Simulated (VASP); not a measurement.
# Mg8B16C15 (a cell with a defect) in VASP: electric field gradients with LDA

Aim: the electric field gradients of Mg8B16C15 (a cell with a defect) with LDA.

All numbers are computed with VASP 6.6.1; they aren't measurements. Logs are shortened: lines on timing, memory, paths and dates and some standing lists are left out, and cuts for length are marked.

## Step 1: The cell of the first run

The cell holds a defect, 39 atoms: a = 8.421 Å, b = 8.421 Å, c = 5.491 Å, α = 90.00°, β = 90.00°, γ = 65.96°.

## Step 2: Electric field gradients, LDA, collinear spin

The input, INCAR:

```
SYSTEM = Mg8B16C15
PREC = Accurate ; ENCUT = 520
EDIFF = 1E-8 ; ISMEAR = -1
SIGMA = 0.01 ; LREAL = Auto
LASPH = .TRUE. ; NELM = 150
ALGO = Normal ; ISIF = 2
LWAVE = .FALSE. ; LCHARG = .FALSE.
ISPIN = 2 ; MAGMOM = 0 0.01 0 0.01 0.01 0 0 0.01 0.01 0 0.02 0.04 0.02 0.01 0 0 0 0.01 0.01 0.04 0.03 0.01 0 0 0 0.01 0.01 0 0 0 0 0 0 0 0.01 0 0 0 0
LORBIT = 11 ; NUPDOWN = 1.0
LEFG = .TRUE. ; NELECT = 123.0
NBANDS = 91 ; KPAR = 4
```

The input, KPOINTS:

```
regular mesh
0
G
  3 3 3
  0 0 0
```

The input, POSCAR:

```
Mg8B16C15
1.0
    4.5839536328      7.0641411618      0.0000000000
   -4.5839536328      7.0641411618      0.0000000000
    0.0000000000      0.0000000000      5.4907107475
Mg B C
8 16 15
Direct
    0.0085605860      0.4986312860      0.2495568974
    0.5034990686     -0.0201750443      0.2495501591
   -0.0083734474      0.0019893031     -0.0001676194
    0.5078037754      0.4963244131      0.0009687894
    0.0023582551      0.5037231046      0.7495544269
    0.4966570664      0.0094588105      0.7495555960
   -0.0083163532      0.0019692406      0.4992708808
    0.5077581309      0.4963299677      0.4981467735
    0.3147206840      0.4104721753      0.2495600454
    0.8099511021      0.9069280743      0.2495628834
    0.1817016787      0.0880014161      0.2495274924
    0.7101286731      0.5660110833      0.2495410435
    0.3936602147      0.8218568761     -0.0344095579
    0.9110611004      0.3124454854      0.0006825746
    0.0919495082      0.6896216502     -0.0006692560
    0.5898877759      0.1863696688      0.0008065943
    0.3138022156      0.4121167781      0.7495769853
    0.8092179403      0.9060529668      0.7495597612
    0.1794805250      0.0908605877      0.7495378638
    0.6951674227      0.5858085161      0.7495543226
    0.3936831164      0.8218512644      0.5334604351
    0.9110387872      0.3124555870      0.4983840244
    0.0919354378      0.6896221867      0.4997776252
    0.5899126188      0.1863504302      0.4983266694
   -0.0102175357      0.2247917625      0.2495272299
    0.5151615569      0.2773743034      0.2495453204
    1.0132579204      0.7781356909      0.2495488494
    0.2256319078      0.4892437319     -0.0003228236
    0.7211499720     -0.0148750618     -0.0003954901
    0.2681710963      1.0057916873     -0.0003515845
    0.7733136899      0.5073995742     -0.0006150945
   -0.0090681066      0.2322147363      0.7495418540
    0.4978520287      0.7155318330      0.7495410058
    0.5116799861      0.2746622468      0.7495661769
    1.0139731308      0.7775662158      0.7495451232
    0.2256412700      0.4892341141      0.4994398487
    0.7211355603     -0.0148808144      0.4994985897
    0.2681781293      1.0057909638      0.4994186523
    0.7733274823      0.5073831405      0.4997053987
```

Potentials or basis: VASP PAW LDA potentials, release 64 (Mg, B, C).

Command:

```sh
> cat potpaw_LDA.64/Mg/POTCAR potpaw_LDA.64/B/POTCAR potpaw_LDA.64/C/POTCAR > POTCAR
> mpirun -np 4 vasp_std > vasp.out
```

OUTCAR:

```text
SYSTEM = Mg8B16C15
   PREC = Accurate
   ENCUT = 520
   EDIFF = 1E-8
   ISMEAR = -1
   LREAL = Auto
   LASPH = .TRUE.
   NELM = 150
   ISIF = 2
   ISPIN = 2
   LORBIT = 11
   NUPDOWN = 1.0
   NELECT = 123.0

 ion  position               nearest neighbor table
   1  0.009  0.499  0.250-  28 2.26  36 2.26  12 2.34  27 2.37   9 2.37  25 2.37  39 2.39  31 2.39
                            23 2.43  15 2.43  22 2.46  14 2.46   5 2.75   5 2.75
   2  0.503  0.980  0.250-  37 2.30  29 2.30  38 2.35  30 2.35  10 2.40  21 2.46  13 2.46  11 2.48
                            16 2.54  24 2.54  26 2.55   6 2.76   6 2.76
   3  0.992  0.002  1.000-  27 2.28  35 2.28  25 2.32  29 2.34  30 2.34  32 2.37  15 2.41  14 2.42
                            10 2.42  11 2.43  18 2.43  19 2.43   7 2.74   7 2.75
   4  0.508  0.496  0.001-  26 2.27  31 2.28  33 2.28  34 2.31  28 2.40  16 2.41  12 2.43  20 2.44
                             9 2.45  17 2.45  13 2.52   8 2.73   8 2.76
   5  0.002  0.504  0.750-  28 2.29  36 2.29  32 2.33  35 2.35  31 2.36  39 2.36  20 2.39  17 2.41
                            23 2.42  15 2.42  14 2.47  22 2.47   1 2.75   1 2.75
   6  0.497  0.009  0.750-  37 2.28  29 2.28  34 2.29  30 2.37  38 2.37  24 2.39  16 2.39  13 2.40
                            21 2.40  18 2.41  33 2.47  19 2.47   2 2.76   2 2.76
   7  0.992  0.002  0.499-  27 2.28  35 2.28  25 2.32  37 2.34  38 2.34  32 2.37  23 2.41  22 2.42
                            10 2.42  11 2.43  18 2.43  19 2.43   3 2.74   3 2.75
   8  0.508  0.496  0.498-  26 2.27  39 2.28  33 2.28  34 2.31  36 2.40  24 2.41  12 2.43  20 2.44
                             9 2.45  17 2.45  21 2.52   4 2.73   4 2.76
   9  0.315  0.410  0.250-  36 1.57  28 1.57  26 1.60   1 2.37   8 2.45   4 2.45
[... 16 lines left out ...]
  26  0.515  0.277  0.250-  16 1.57  24 1.57   9 1.60   4 2.27   8 2.27   2 2.55
  27  0.013  0.778  0.250-  15 1.57  23 1.57  10 1.61   3 2.28   7 2.28   1 2.37
[... 10 lines left out ...]
  38  0.268  0.006  0.499-  21 1.49  11 1.58  19 1.59   7 2.34   2 2.35   6 2.37
  39  0.773  0.507  0.500-  12 1.48  20 1.55  22 1.58   8 2.28   5 2.36   1 2.39

  LATTYP: Found a base centered orthorhombic cell.
 ALAT       =     9.1679072656
 B/A-ratio  =     1.5410585987
 C/A-ratio  =     0.5989055723

  Lattice vectors:

 A1 = (   4.5839536328,  -7.0641411618,   0.0000000000)
 A2 = (   4.5839536328,   7.0641411618,   0.0000000000)
 A3 = (   0.0000000000,   0.0000000000,   5.4907107475)

Analysis of symmetry for initial positions (statically):
=====================================================================
 Subroutine PRICEL returns:
 Original cell was already a primitive cell.

 Routine SETGRP: Setting up the symmetry group for a
 base centered orthorhombic supercell.

 Subroutine GETGRP returns: Found  1 space group operations
 (whereof  1 operations were pure point group operations)
[... 2405 lines left out ...]
      4.53645      7.01904      5.48979         0.008542     -0.269320     -0.022246
      0.05262      7.09330      0.00532        -0.087332     -0.464849     -0.020371
     -2.29823      3.57503      4.11559         0.198221      0.287386     -0.000028
      2.23329      3.57527      4.11559         0.026141      0.285863     -0.000345
[... 31 lines left out ...]
      1.20277      1.93536      2.74216         0.258302      0.019760     -0.127160
      1.21908      9.04712      2.74374         0.435615      0.044294      0.218269
 -----------------------------------------------------------------------------------
    total drift:                               -0.017944      0.038645     -0.003397

  FREE ENERGIE OF THE ION-ELECTRON SYSTEM (eV)
  ---------------------------------------------------
  free  energy   TOTEN  =      -293.9118439793 eV

  energy  without entropy=     -293.9118333190  energy(sigma->0) =     -293.91183865

 Electric field gradients (V/A^2)
---------------------------------------------------------------------
 ion       V_xx      V_yy      V_zz      V_xy      V_xz      V_yz
---------------------------------------------------------------------
   1       7.921    -2.815    -5.106    -6.645     0.003     0.003
   2       9.548    -1.594    -7.955    -9.192    -0.001     0.005
   3       9.424    -3.330    -6.093     5.126     0.608    -0.789
   4      10.055    -3.446    -6.609     2.539    -3.604     2.025
   5       7.742    -3.901    -3.841    -3.779    -0.001     0.002
   6       9.406    -4.384    -5.022    -4.205     0.003     0.004
[... 31 lines left out ...]
  38     -12.768    26.335   -13.567     7.782    -5.365     1.101
  39      -9.222    28.082   -18.860     8.378     2.129     1.858
---------------------------------------------------------------------

 Electric field gradients after diagonalization (V/A^2)
 (convention: |V_zz| > |V_xx| > |V_yy|)
----------------------------------------------------------------------
 ion       V_xx      V_yy      V_zz     asymmetry (V_yy - V_xx)/ V_zz
----------------------------------------------------------------------
   1      -5.990    -5.106    11.095       0.080
   2      -7.955    -6.771    14.726       0.080
   3      -6.679    -4.556    11.234       0.189
   4      -8.615    -2.489    11.104       0.552
   5      -5.020    -3.841     8.861       0.133
   6      -5.565    -5.022    10.587       0.051
[... 31 lines left out ...]
  38     -19.401    -8.427    27.827       0.394
  39     -19.310   -10.673    29.982       0.288
----------------------------------------------------------------------

           NMR quadrupolar parameters

 Cq : quadrupolar parameter    Cq=e*Q*V_zz/h
 eta: asymmetry parameters     (V_yy - V_xx)/ V_zz
 Q  : nuclear electric quadrupole moment in mb (millibarn)
----------------------------------------------------------------------
 ion       Cq(MHz)       eta       Q (mb)
----------------------------------------------------------------------
   1       0.027       0.080       1.000
   2       0.036       0.080       1.000
   3       0.027       0.189       1.000
   4       0.027       0.552       1.000
   5       0.021       0.133       1.000
   6       0.026       0.051       1.000
[... 31 lines left out ...]
  38       0.067       0.394       1.000
  39       0.072       0.288       1.000
----------------------------------------------------------------------

 total charge

# of ion       s       p       d       tot
------------------------------------------
    1        0.161   0.192   0.068   0.421
    2        0.163   0.175   0.055   0.393
    3        0.161   0.192   0.069   0.422
    4        0.164   0.189   0.063   0.417
    5        0.161   0.190   0.067   0.417
    6        0.160   0.190   0.069   0.419
[... 31 lines left out ...]
   38        0.842   1.738   0.000   2.580
   39        0.847   1.753   0.000   2.600
--------------------------------------------------
tot         25.446  48.461   0.523  74.431

 magnetization (x)

# of ion       s       p       d       tot
------------------------------------------
    1        0.001   0.002   0.001   0.004
    2        0.004   0.007   0.001   0.012
    3        0.001   0.001   0.001   0.003
    4        0.002   0.004   0.002   0.008
    5        0.001   0.002   0.001   0.005
    6        0.000   0.000   0.001   0.002
[... 31 lines left out ...]
   38       -0.000   0.002   0.000   0.002
   39       -0.001  -0.003   0.000  -0.004
--------------------------------------------------
tot          0.040   0.399   0.012   0.452
```

stdout:

```text
POSCAR found type information on POSCAR MgB C
 POSCAR found :  3 types and      39 ions
 scaLAPACK will be used
 LDA part: xc-table for (Slater(with rela. corr.)+CA(PZ))
 , standard interpolation
 POSCAR, INCAR and KPOINTS ok, starting setup
 FFT: planning ... GRIDC
 FFT: planning ... GRID_SOFT
 FFT: planning ... GRID
 WAVECAR not read
 entering main loop
 the old and the new charge density differ
 old charge density:   124.00000 new  123.00000
BRMIX: very serious problems
 the old and the new charge density differ
 old charge density:   124.00000 new  123.00000
BRMIX: very serious problems
 the old and the new charge density differ
 old charge density:   124.00000 new  123.00000
BRMIX: very serious problems
 the old and the new charge density differ
 old charge density:   124.00000 new  123.00000
    0.273E+01
ion   1
     0.0000337     0.5195708    -0.0001668     0.1445995    -0.0001710    -0.5942340
     0.0000464     0.5195708    -0.0001668     0.1445995    -0.0001710    -0.5942340
     0.0000638     0.5195708    -0.0001668     0.1445995    -0.0001710    -0.5942340
     0.0000879     0.5195708    -0.0001668     0.1445995    -0.0001710    -0.5942340
[... 105 lines left out ...]
ion  11
     0.0000257     8.3638982     0.0006456     9.8533492    -0.0027606    18.6936979
     0.0000354     8.3638982     0.0006456     9.8533492    -0.0027606    18.6936979
     0.0000487     8.3638981     0.0006456     9.8533492    -0.0027606    18.6936978
     0.00006
```

Run time: 16 min. Hardware: 4 MPI ranks of Intel Xeon Platinum 8259CL at 2.50GHz (Skylake/Cascade Lake), shared host; peak memory 0.77 GiB.

What came out:

```yaml
Free_energy: -293.9118 eV
Largest_force: 1.275 eV/Å
Net_moment: 1.00 μB per cell
Site_moments: Mg +0.00, +0.01 (each value once); B +0.01, +0.00, +0.03, +0.07, +0.04, +0.02 (each value once); C +0.01, +0.00, -0.00, -0.01 (each value once) μB
Largest_electric_field_gradient_by_atom: Mg +11.1, +14.7, +11.2, +8.9, +10.6 (each value once); B +36.4, +36.2, +33.8, -39.8, -37.4, +34.3, +36.6, +36.1, +36.5, +35.6, +32.5, +28.7 (each value once); C +33.0, +30.3, +26.4, +28.4, +27.5, +27.8, +30.0, +32.0, -18.9, +26.7, +28.3 (each value once) V/Å²
Valence_electrons_inside_the_program's_atomic_spheres: Mg 0.42, 0.39 (each value once); B 2.04, 2.07, 2.03, 1.96, 2.05, 2.10 (each value once); C 2.57, 2.55, 2.58, 2.60 (each value once)
```

Forces in eV/Å, atoms in the order of the input:
```
Mg   0.126  0.267  0.000
Mg   0.057  0.361  0.000
Mg   0.009 -0.269 -0.022
Mg  -0.087 -0.465 -0.020
Mg   0.198  0.287  0.000
Mg   0.026  0.286  0.000
Mg   0.007 -0.271  0.022
Mg  -0.086 -0.463  0.021
B    0.383  0.528 -0.001
B    0.587  0.548 -0.001
B   -0.181 -0.245  0.001
B   -1.275  0.008  0.002
B    0.552 -0.008  0.019
B   -0.048  0.209 -0.070
B    0.444 -0.320  0.144
B    0.414 -0.435 -0.013
B    0.470  0.276 -0.003
B    0.532  0.604 -0.002
B   -0.092  0.020 -0.001
B   -0.880 -0.483 -0.002
B    0.552 -0.008 -0.017
B   -0.043  0.210  0.072
B    0.446 -0.319 -0.143
B    0.408 -0.435  0.009
C    0.212  0.397  0.006
C   -0.404 -0.425  0.006
C   -0.586 -0.470  0.000
C   -0.451  0.262 -0.019
C   -0.452  0.149  0.055
C    0.259  0.020  0.125
C    0.441  0.047 -0.223
C    0.530 -0.347 -0.001
C   -0.672  0.474 -0.001
C   -0.448 -0.038  0.002
C   -0.736 -0.430  0.001
C   -0.453  0.263  0.019
C   -0.450  0.151 -0.054
C    0.258  0.020 -0.127
C    0.436  0.044  0.218
```

Electric field gradients, principal values (V/Å²):
| atom | least | middle | greatest (by size) |
| --- | --- | --- | --- |
| 1 Mg | -5.106 | -5.990 | 11.095 |
| 2 Mg | -6.771 | -7.955 | 14.726 |
| 3 Mg | -4.556 | -6.679 | 11.234 |
| 4 Mg | -2.489 | -8.615 | 11.104 |
| 5 Mg | -3.841 | -5.020 | 8.861 |
| 6 Mg | -5.022 | -5.565 | 10.587 |
| 7 Mg | -4.564 | -6.678 | 11.242 |
| 8 Mg | -2.479 | -8.618 | 11.097 |
| 9 B | -15.170 | -21.192 | 36.362 |
| 10 B | -14.761 | -21.411 | 36.172 |
| 11 B | -14.399 | -19.415 | 33.814 |
| 12 B | 11.615 | 28.150 | -39.766 |
| 13 B | 15.539 | 21.911 | -37.449 |
| 14 B | -13.018 | -21.324 | 34.343 |
| 15 B | -15.191 | -21.411 | 36.603 |
| 16 B | -14.496 | -21.591 | 36.087 |
| 17 B | -15.173 | -21.329 | 36.502 |
| 18 B | -13.983 | -21.626 | 35.610 |
| 19 B | -13.014 | -19.525 | 32.539 |
| 20 B | -9.499 | -19.242 | 28.741 |
| 21 B | 15.535 | 21.904 | -37.439 |
| 22 B | -13.038 | -21.307 | 34.345 |
| 23 B | -15.184 | -21.418 | 36.601 |
| 24 B | -14.512 | -21.572 | 36.085 |
| 25 C | -15.629 | -17.322 | 32.950 |
| 26 C | -10.880 | -19.459 | 30.339 |
| 27 C | -9.037 | -17.315 | 26.352 |
| 28 C | -10.513 | -17.843 | 28.356 |
| 29 C | -10.013 | -17.453 | 27.466 |
| 30 C | -8.429 | -19.407 | 27.836 |
| 31 C | -10.649 | -19.328 | 29.977 |
| 32 C | -15.598 | -16.395 | 31.993 |
| 33 C | 0.065 | 18.792 | -18.857 |
| 34 C | -11.241 | -16.538 | 27.779 |
| 35 C | -8.541 | -18.110 | 26.652 |
| 36 C | -10.506 | -17.842 | 28.348 |
| 37 C | -10.023 | -17.450 | 27.474 |
| 38 C | -8.427 | -19.401 | 27.827 |
| 39 C | -10.673 | -19.310 | 29.982 |

Caveat: the k points lie up to 0.38 Å⁻¹ apart; the cell carries a net charge on a neutralising background, which shifts energy and pressure; without QUAD_EFG the Cq values of the log hold for a quadrupole moment of 1 mb, not for the nuclei; the total moment is fixed, so each spin has its own Fermi level and the state may be an excited one.
